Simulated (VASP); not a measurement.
## Zn3Ni under changes of volume

One of the cells (12.903 Å³/atom); the others are scaled copies at fixed shape and fractional positions:

```xyz
4
Lattice="-1.8185 1.8185 3.9017 1.8185 -1.8185 3.9017 1.8185 1.8185 -3.9017" Properties=species:S:1:pos:R:3 pbc="T T T"
Zn    0.0000    0.0000    3.9017
Zn    1.8185    0.0000    1.9508
Zn    0.0000    1.8185    1.9508
Ni    0.0000    0.0000    0.0000
```

The cell comes from a database or a generator and needn't be the stable form of this composition.

- Program: VASP 6.6.1
- Functional: PBE
- Potentials or basis: VASP PAW PBE potentials, release 64 (Zn, Ni)
- Cutoff: 520 eV
- k mesh: 10 × 10 × 10
- Occupations: fermi-dirac, width 0.05 eV
- Spin: collinear spin, ferromagnetic start
- Starting moments: [0.0, 0.0, 0.0, 1.0] μB

```csv
volume (Å³/atom),energy over the lowest point (meV/atom),pressure (GPa)
11.891,?,?
12.144,35.27,11.7
12.397,19.56,8.4
12.903,2.43,2.8
13.156,0.00,0.4
13.409,1.07,-1.7
```

What does the run at 11.891 Å³/atom give?

Energy over the lowest point 56.53 meV/atom; pressure 15.4 GPa.

Worked out: A Birch-Murnaghan fit of order 3 (a polynomial in V^(-2/3)) to the other rows has its minimum at 13.20 Å³/atom with B0 = V·E''(V) = 113 GPa and B' = 5.0 at fixed shape and positions, which overstates the stiffness. It gives 56.53 meV/atom at 11.891 Å³/atom, against the run's 56.53, and -dE/dV = 15.4 GPa, against 15.4.

Energies are extrapolated to zero smearing.

Timing: 6 timed runs behind this (PBE equation of state; inputs of 4 atoms) needed 5.6 to 5.8 min of wall time each (median 5.6 min), on one MPI rank of AMD EPYC 9R45 (Zen 5). Launch command: `mpirun -np 1 vasp_std > vasp.out`. The hosts were shared, so the times are rough.
